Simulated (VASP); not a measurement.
# Cu3Sn (P6_3/mmc) in VASP: single point with PBEsol

Aim: the single point of Cu3Sn with PBEsol.

Everything below comes from runs of VASP 6.6.1. Logs are shortened: lines on timing, memory, paths and dates and some standing lists are left out, and cuts for length are marked.

## 1. The cell of the first run

It takes space group P6_3/mmc (No. 194, hexagonal). Conventional cell: a = 5.476 Å, b = 5.476 Å, c = 3.918 Å, α = 90.00°, β = 90.00°, γ = 120.00°. Cu (site symmetry mm2) has 8 Cu at 2.45 to 2.92 Å and 4 Sn at 2.58 to 2.74 Å within 3.2 Å. Within 3.4 Å of Sn (site symmetry -6m2) lie 12 Cu at 2.58 to 2.74 Å.

## 2. Single point, PBEsol (12.72 Å³/atom)

File INCAR:

```
PREC     = Accurate       # precision mode
ENCUT    = 520            # plane-wave cutoff, eV
EDIFF    = 1E-6           # SCF threshold, eV
ISMEAR   = 0              # smearing method
SIGMA    = 0.15           # smearing width, eV
LREAL    = False          # projectors in reciprocal space
LASPH    = True           # aspherical terms in the spheres
NELM     = 60             # most SCF steps
ALGO     = Fast           # electronic algorithm
ISIF     = 2              # what is computed and relaxed
LWAVE    = False          # write WAVECAR
LCHARG   = False          # write CHGCAR
GGA      = PS             # functional
NBANDS   = 57             # bands
```

File KPOINTS:

```
regular mesh
0
Gamma
  9 9 10
```

File POSCAR:

```
Cu3Sn
1.0
    5.4761954849      0.0000000000      0.0000000000
   -2.7380977424      4.7425244060      0.0000000000
    0.0000000000      0.0000000000      3.9182178694
Cu Sn
6 2
Direct
    0.1557527790      0.8442472210      0.7500000000
    0.3115055580      0.1557527790      0.2500000000
    0.8442472210      0.6884944420      0.2500000000
    0.1557527790      0.3115055580      0.7500000000
    0.6884944420      0.8442472210      0.7500000000
    0.8442472210      0.1557527790      0.2500000000
    0.3333333333      0.6666666667      0.2500000000
    0.6666666667      0.3333333333      0.7500000000
```

Potentials or basis: VASP PAW PBE potentials, release 64 (Cu, Sn_d).

The run is started by

```sh
$ cat potpaw_PBE.64/Cu/POTCAR potpaw_PBE.64/Sn_d/POTCAR > POTCAR
$ mpirun -np 1 vasp_std > vasp.out
```

OUTCAR:

```text
PREC = Accurate
   ENCUT = 520
   EDIFF = 1E-6
   ISMEAR = 0
   LREAL = False
   LASPH = True
   NELM = 60
   ISIF = 2
   GGA = PS

 ion  position               nearest neighbor table
   1  0.156  0.844  0.750-   2 2.45   2 2.45   3 2.45   3 2.45   4 2.56   5 2.56   7 2.58   7 2.58
                             8 2.74   8 2.74
   2  0.312  0.156  0.250-   4 2.45   4 2.45   1 2.45   1 2.45   6 2.56   3 2.56   8 2.58   8 2.58
                             7 2.74   7 2.74
   3  0.844  0.688  0.250-   5 2.45   5 2.45   1 2.45   1 2.45   6 2.56   2 2.56   8 2.58   8 2.58
                             7 2.74   7 2.74
   4  0.156  0.312  0.750-   2 2.45   2 2.45   6 2.45   6 2.45   1 2.56   5 2.56   7 2.58   7 2.58
                             8 2.74   8 2.74
   5  0.688  0.844  0.750-   3 2.45   3 2.45   6 2.45   6 2.45   1 2.56   4 2.56   7 2.58   7 2.58
                             8 2.74   8 2.74
   6  0.844  0.156  0.250-   5 2.45   5 2.45   4 2.45   4 2.45   3 2.56   2 2.56   8 2.58   8 2.58
                             7 2.74   7 2.74
   7  0.333  0.667  0.250-   1 2.58   1 2.58   4 2.58   4 2.58   5 2.58   5 2.58   2 2.74   3 2.74
                             6 2.74   6 2.74   2 2.74   3 2.74   8 3.72   8 3.72   8 3.72   8 3.72
   8  0.667  0.333  0.750-   6 2.58   6 2.58   3 2.58   3 2.58   2 2.58   2 2.58   5 2.74   4 2.74
                             1 2.74   1 2.74   5 2.74   4 2.74   7 3.72   7 3.72   7 3.72   7 3.72

  LATTYP: Found a hexagonal cell.
 ALAT       =     5.4761954849
 C/A-ratio  =     0.7155000000

  Lattice vectors:

 A1 = (   5.4761954849,   0.0000000000,   0.0000000000)
 A2 = (  -2.7380977424,   4.7425244060,   0.0000000000)
 A3 = (   0.0000000000,   0.0000000000,   3.9182178694)

Analysis of symmetry for initial positions (statically):
=====================================================================
 Subroutine PRICEL returns:
 Original cell was already a primitive cell.

 Routine SETGRP: Setting up the symmetry group for a
 hexagonal supercell.

 Subroutine GETGRP returns: Found 24 space group operations
 (whereof 12 operations were pure point group operations)
 out of a pool of 24 trial point group operations.

The static configuration has the point symmetry D_3d.
 The point group associated with its full space group is D_6h.

Analysis of symmetry for dynamics (positions and initial velocities):
=====================================================================
 Subroutine PRICEL returns:
 Original cell was already a primitive cell.

 Routine SETGRP: Setting up the symmetry group for a
 hexagonal supercell.

 Subroutine GETGRP returns: Found 24 space group operations
 (whereof 12 operations were pure point group operations)
 out of a pool of 24 trial point group operations.

The dynamic configuration has the point symmetry D_3d.
 The point group associated with its full space group is D_6h.

 Subroutine INISYM returns: Found 24 space group operations
 (whereof 12 operations are pure point group operations),
 and found     1 'primitive' translations

----------------------------------------------------------------------------------------

                                     Primitive cell

  volume of cell :     101.7600

  direct lattice vectors                    reciprocal lattice vectors
     5.476195485  0.000000000  0.000000000     0.182608529  0.105429083  0.000000000
    -2.738097742  4.742524406  0.000000000     0.000000000  0.210858166  0.000000000
     0.000000000  0.000000000  3.918217869     0.000000000  0.000000000  0.255218069

  length of vectors
     5.476195485  5.476195485  3.918217869     0.210858166  0.210858166  0.255218069

  position of ions in fractional coordinates (direct lattice)
     0.155752779  0.844247221  0.750000000
     0.311505558  0.155752779  0.250000000
     0.844247221  0.688494442  0.250000000
     0.155752779  0.311505558  0.750000000
     0.688494442  0.844247221  0.750000000
     0.844247221  0.155752779  0.250000000
     0.333333333  0.666666667  0.250000000
     0.666666667  0.333333333  0.750000000

  ion indices of the primitive-cell ions
   primitive index   ion index
                 1           1
                 2           2
                 3           3
                 4           4
                 5           5
                 6           6
                 7           7
                 8           8

----------------------------------------------------------------------------------------

 KPOINTS: regular mesh

Automatic generation of k-mesh.
 Grid dimensions read from file:
 generate k-points for:    9    9   10

 Generating k-lattice:

  Cartesian coordinates                     Fractional coordinates (reciprocal lattice)
     0.020289837  0.011714343  0.000000000     0.111111111  0.000000000  0.000000000
     0.000000000  0.023428685  0.000000000     0.000000000  0.111111111  0.000000000
     0.000000000  0.000000000  0.025521807     0.000000000  0.000000000  0.100000000

  Length of vectors
     0.023428685  0.023428685  0.025521807

  Shift w.r.t. Gamma in fractional coordinates (k-lattice)
     0.000000000  0.000000000  0.000000000

 Subroutine IBZKPT returns following result:
 ===========================================

 Found     72 irreducible k-points:

 Following reciprocal coordinates:
            Coordinates               Weight
  0.000000  0.000000  0.000000      1.000000
  0.111111 -0.000000  0.000000      6.000000
  0.222222  0.000000  0.000000      6.000000
  0.333333  0.000000  0.000000      6.000000
  0.444444  0.000000  0.000000      6.000000
  0.111111  0.111111  0.000000      6.000000
[... 16 lines left out ...]
  0.333333  0.222222  0.100000     24.000000
  0.333333  0.333333  0.100000      4.000000
 [... further k-points ...]
   k-points           NKPTS =     72   k-points in BZ     NKDIM =     72   number of bands    NBANDS=     57
   number of dos      NEDOS =    301   number of ions     NIONS =      8
   total plane-waves  NPLWV =  52920
   dimension x,y,z NGX =    42 NGY =   42 NGZ =   30
   dimension x,y,z NGXF=    84 NGYF=   84 NGZF=   60
   ions per type =               6   2
   NGX,Y,Z   is equivalent  to a cutoff of  12.75, 12.75, 12.73 a.u.
   NGXF,Y,Z  is equivalent  to a cutoff of  25.50, 25.50, 25.46 a.u.
 SYSTEM =  unknown system
   PREC   = accura    normal or accurate (medium, high low for compatibility)
   ISTART =      0    job   : 0-new  1-cont  2-samecut
   ICHARG =      2    charge: 1-file 2-atom 10-const
   ISPIN  =      1    spin polarized calculation?
   LNONCOLLINEAR =      F non collinear calculations
   LSORBIT =      F    spin-orbit coupling
   LASPH  =      T    aspherical Exc in radial PAW
   ENCUT  =  520.0 eV  38.22 Ry    6.18 a.u.  10.18 10.18  7.29*2*pi/ulx,y,z
   NELM   =     60;   NELMIN=  2; NELMDL= -5     # of ELM steps
   EDIFF  = 0.1E-05   stopping-criterion for ELM
   LREAL  =      F    real-space projection
   EDIFFG = 0.1E-04   stopping-criterion for IOM
   NSW    =      0    number of steps for IOM
   IBRION =     -1    ionic relax: 0-MD 1-quasi-New 2-CG
   NFREE  =      0    steps in history (QN), initial steepest desc. (CG)
   ISIF   =      2    stress and relaxation
   ISYM   =      2    0-nonsym 1-usesym 2-fastsym
   POTIM  = 0.5000    time-step for ionic-motion
   TEBEG  =    0.0;   TEEND  =   0.0 temperature during run
   PSTRESS=    0.0 pullay stress
   NELECT =      94.0000    total number of electrons
   NUPDOWN=      -1.0000    fix difference up-down
   EMIN   =  10.00;   EMAX   =-10.00  energy-range for DOS
   EFERMI =   0.00;   METHOD = LEGACY
   ISMEAR =     0;   SIGMA  =   0.15  broadening in eV -4-tet -1-fermi 0-gaus
   EFERMI_NEDOS =   21; number of points for ismear=-14 and -15
   IALGO  =     68    algorithm
   IMIX   =      4    mixing-type and parameters
     AMIX     =   0.40;   BMIX     =  1.00
     AMIX_MAG =   1.60;   BMIX_MAG =  1.00
  volume/ion in A,a.u.               =      12.72        85.84
  Fermi-wavevector in a.u.,A,eV,Ry     =   1.594380  3.012941 34.586643  2.542047
  Thomas-Fermi vector in A             =   2.692463
   LORBIT       =      0    0 simple, 1 ext, 2 COOP (PROOUT), +10 PAW based schemes
   GGA     = PS    functional components
   LHFCALC =     F    Hartree Fock is set to
   AEXX    =    0.0000 exact exchange contribution
   IVDW    =     0    specifies the selected vdW correction
   LEPSILON=     F    determine dielectric tensor
   LRPA    =     F    only Hartree local field effects (RPA)
 non-spin polarized calculation
 RMM-DIIS sequential band-by-band and
 Gauss-broadening in eV      SIGMA  =   0.15
  energy-cutoff  :      520.00
  volume of cell :      101.76
 maximum number of plane-waves:      2760
 NGX is ok and might be reduce to    42
   NGX = 21   NGY = 21   NGZ = 15

 number of electron      93.9999989 magnetization

 Free energy of the ion-electron system (eV)
  ---------------------------------------------------
  ext. energy  EPLUGINS =         0.00000000
  ---------------------------------------------------
  free energy    TOTEN  =       -33.93397178 eV

  energy without entropy =      -33.90704782  energy(sigma->0) =      -33.92050980

 E-fermi :  10.5748     XC(G=0): -13.0775

 val. band max:       10.5717858062   @ k =   0.3333   0.1111   0.0000
 cond. band min:      10.6171727419   @ k =   0.3333   0.2222   0.5000
 fundamental gap:      0.0453869358
 Fermi energy:        10.5748115458

 k-point     1 :       0.0000    0.0000    0.0000
  band No.  band energies     occupation
      1     -11.0358      2.00000
      2     -11.0268      2.00000
      3     -11.0268      2.00000
      4     -11.0028      2.00000
      5     -11.0028      2.00000
      6     -10.9956      2.00000
[... 49 lines left out ...]
     56      17.8738      0.00000
     57      18.4419      0.00000

 k-point     2 :       0.1111   -0.0000    0.0000
  band No.  band energies     occupation
      1     -11.0345      2.00000
      2     -11.0273      2.00000
      3     -11.0255      2.00000
      4     -11.0059      2.00000
      5     -11.0054      2.00000
      6     -10.9966      2.00000
[... 1314 lines left out ...]
      1     -11.0335      2.00000
      2     -11.0236      2.00000
      3     -11.0113      2.00000
      4     -11.0113      2.00000
      5     -10.9987      2.00000
      6     -10.9987      2.00000
[... 49 lines left out ...]
     56      17.0534      0.00000
     57      17.3204      0.00000

 [... further k-points ...]

------------------------ aborting loop because EDIFF is reached ----------------------------------------

  FORCE on cell =-STRESS in cart. coord.  units (eV):
  Direction    XX          YY          ZZ          XY          YZ          ZX
  --------------------------------------------------------------------------------------
  -------------------------------------------------------------------------------------
  Total        7.6582326      7.6582326     15.5090132      0.0000000      0.0000000      0.0000000
  in kB      120.5763237    120.5763237    244.1842509      0.0000000      0.0000000      0.0000000
  external PRESSURE =     161.7789661 kB  Pullay stress =       0.0000000 kB

 VOLUME and BASIS-vectors are now :
 -----------------------------------------------------------------------------
  energy-cutoff  :      520.00
  volume of cell :      101.76
      direct lattice vectors                 reciprocal lattice vectors
     5.476195485  0.000000000  0.000000000     0.182608529  0.105429083  0.000000000
    -2.738097742  4.742524406  0.000000000     0.000000000  0.210858166  0.000000000
     0.000000000  0.000000000  3.918217869     0.000000000  0.000000000  0.255218069

 POSITION                                       TOTAL-FORCE (eV/Angst)
 -----------------------------------------------------------------------------------
     -1.45870      4.00386      2.93866        -0.080874      0.046693      0.000000
      1.27940      0.73866      0.97955        -0.080874     -0.046693      0.000000
      2.73810      3.26520      0.97955         0.000000      0.093385     -0.000000
      0.00000      1.47732      2.93866        -0.000000     -0.093385      0.000000
      1.45870      4.00386      2.93866         0.080874      0.046693      0.000000
      4.19680      0.73866      0.97955         0.080874     -0.046693      0.000000
     -0.00000      3.16168      0.97955         0.000000      0.000000      0.000000
      2.73810      1.58084      2.93866         0.000000      0.000000      0.000000
 -----------------------------------------------------------------------------------
    total drift:                               -0.000000      0.000000     -0.000000

  FREE ENERGIE OF THE ION-ELECTRON SYSTEM (eV)
  ---------------------------------------------------
  free  energy   TOTEN  =       -33.9339717794 eV

  energy  without entropy=      -33.9070478177  energy(sigma->0) =      -33.92050980
```

It took 16 min on 1 thread of Intel Xeon Platinum 8175M at 2.50GHz (Skylake/Cascade Lake), shared host; peak memory 0.44 GiB.

What came out:

```yaml
Free_energy: -33.9340 eV
Pressure: 16.2 GPa
Largest_force: 0.093 eV/Å
Band_gap_on_the_k_mesh: zero (bands 47 and 48 overlap by 3.70 eV)
```

Forces on the atoms (eV/Å):
```
Cu  -0.081  0.047  0.000
Cu  -0.081 -0.047  0.000
Cu   0.000  0.093  0.000
Cu   0.000 -0.093  0.000
Cu   0.081  0.047  0.000
Cu   0.081 -0.047  0.000
Sn   0.000  0.000  0.000
Sn   0.000  0.000  0.000
```

Stress tensor (GPa, compression positive):
```
12.06  0.00  0.00
 0.00 12.06  0.00
 0.00  0.00 24.42
```

Caveat: the stress differs along the axes, from 12 to 24 GPa; the PAW data sets were made with another functional, which shifts forces and pressure a little; spin-orbit coupling is left out, which moves the levels of the heavy elements.

The gap in the log of VASP goes by the Fermi energy; the results here count the filled bands.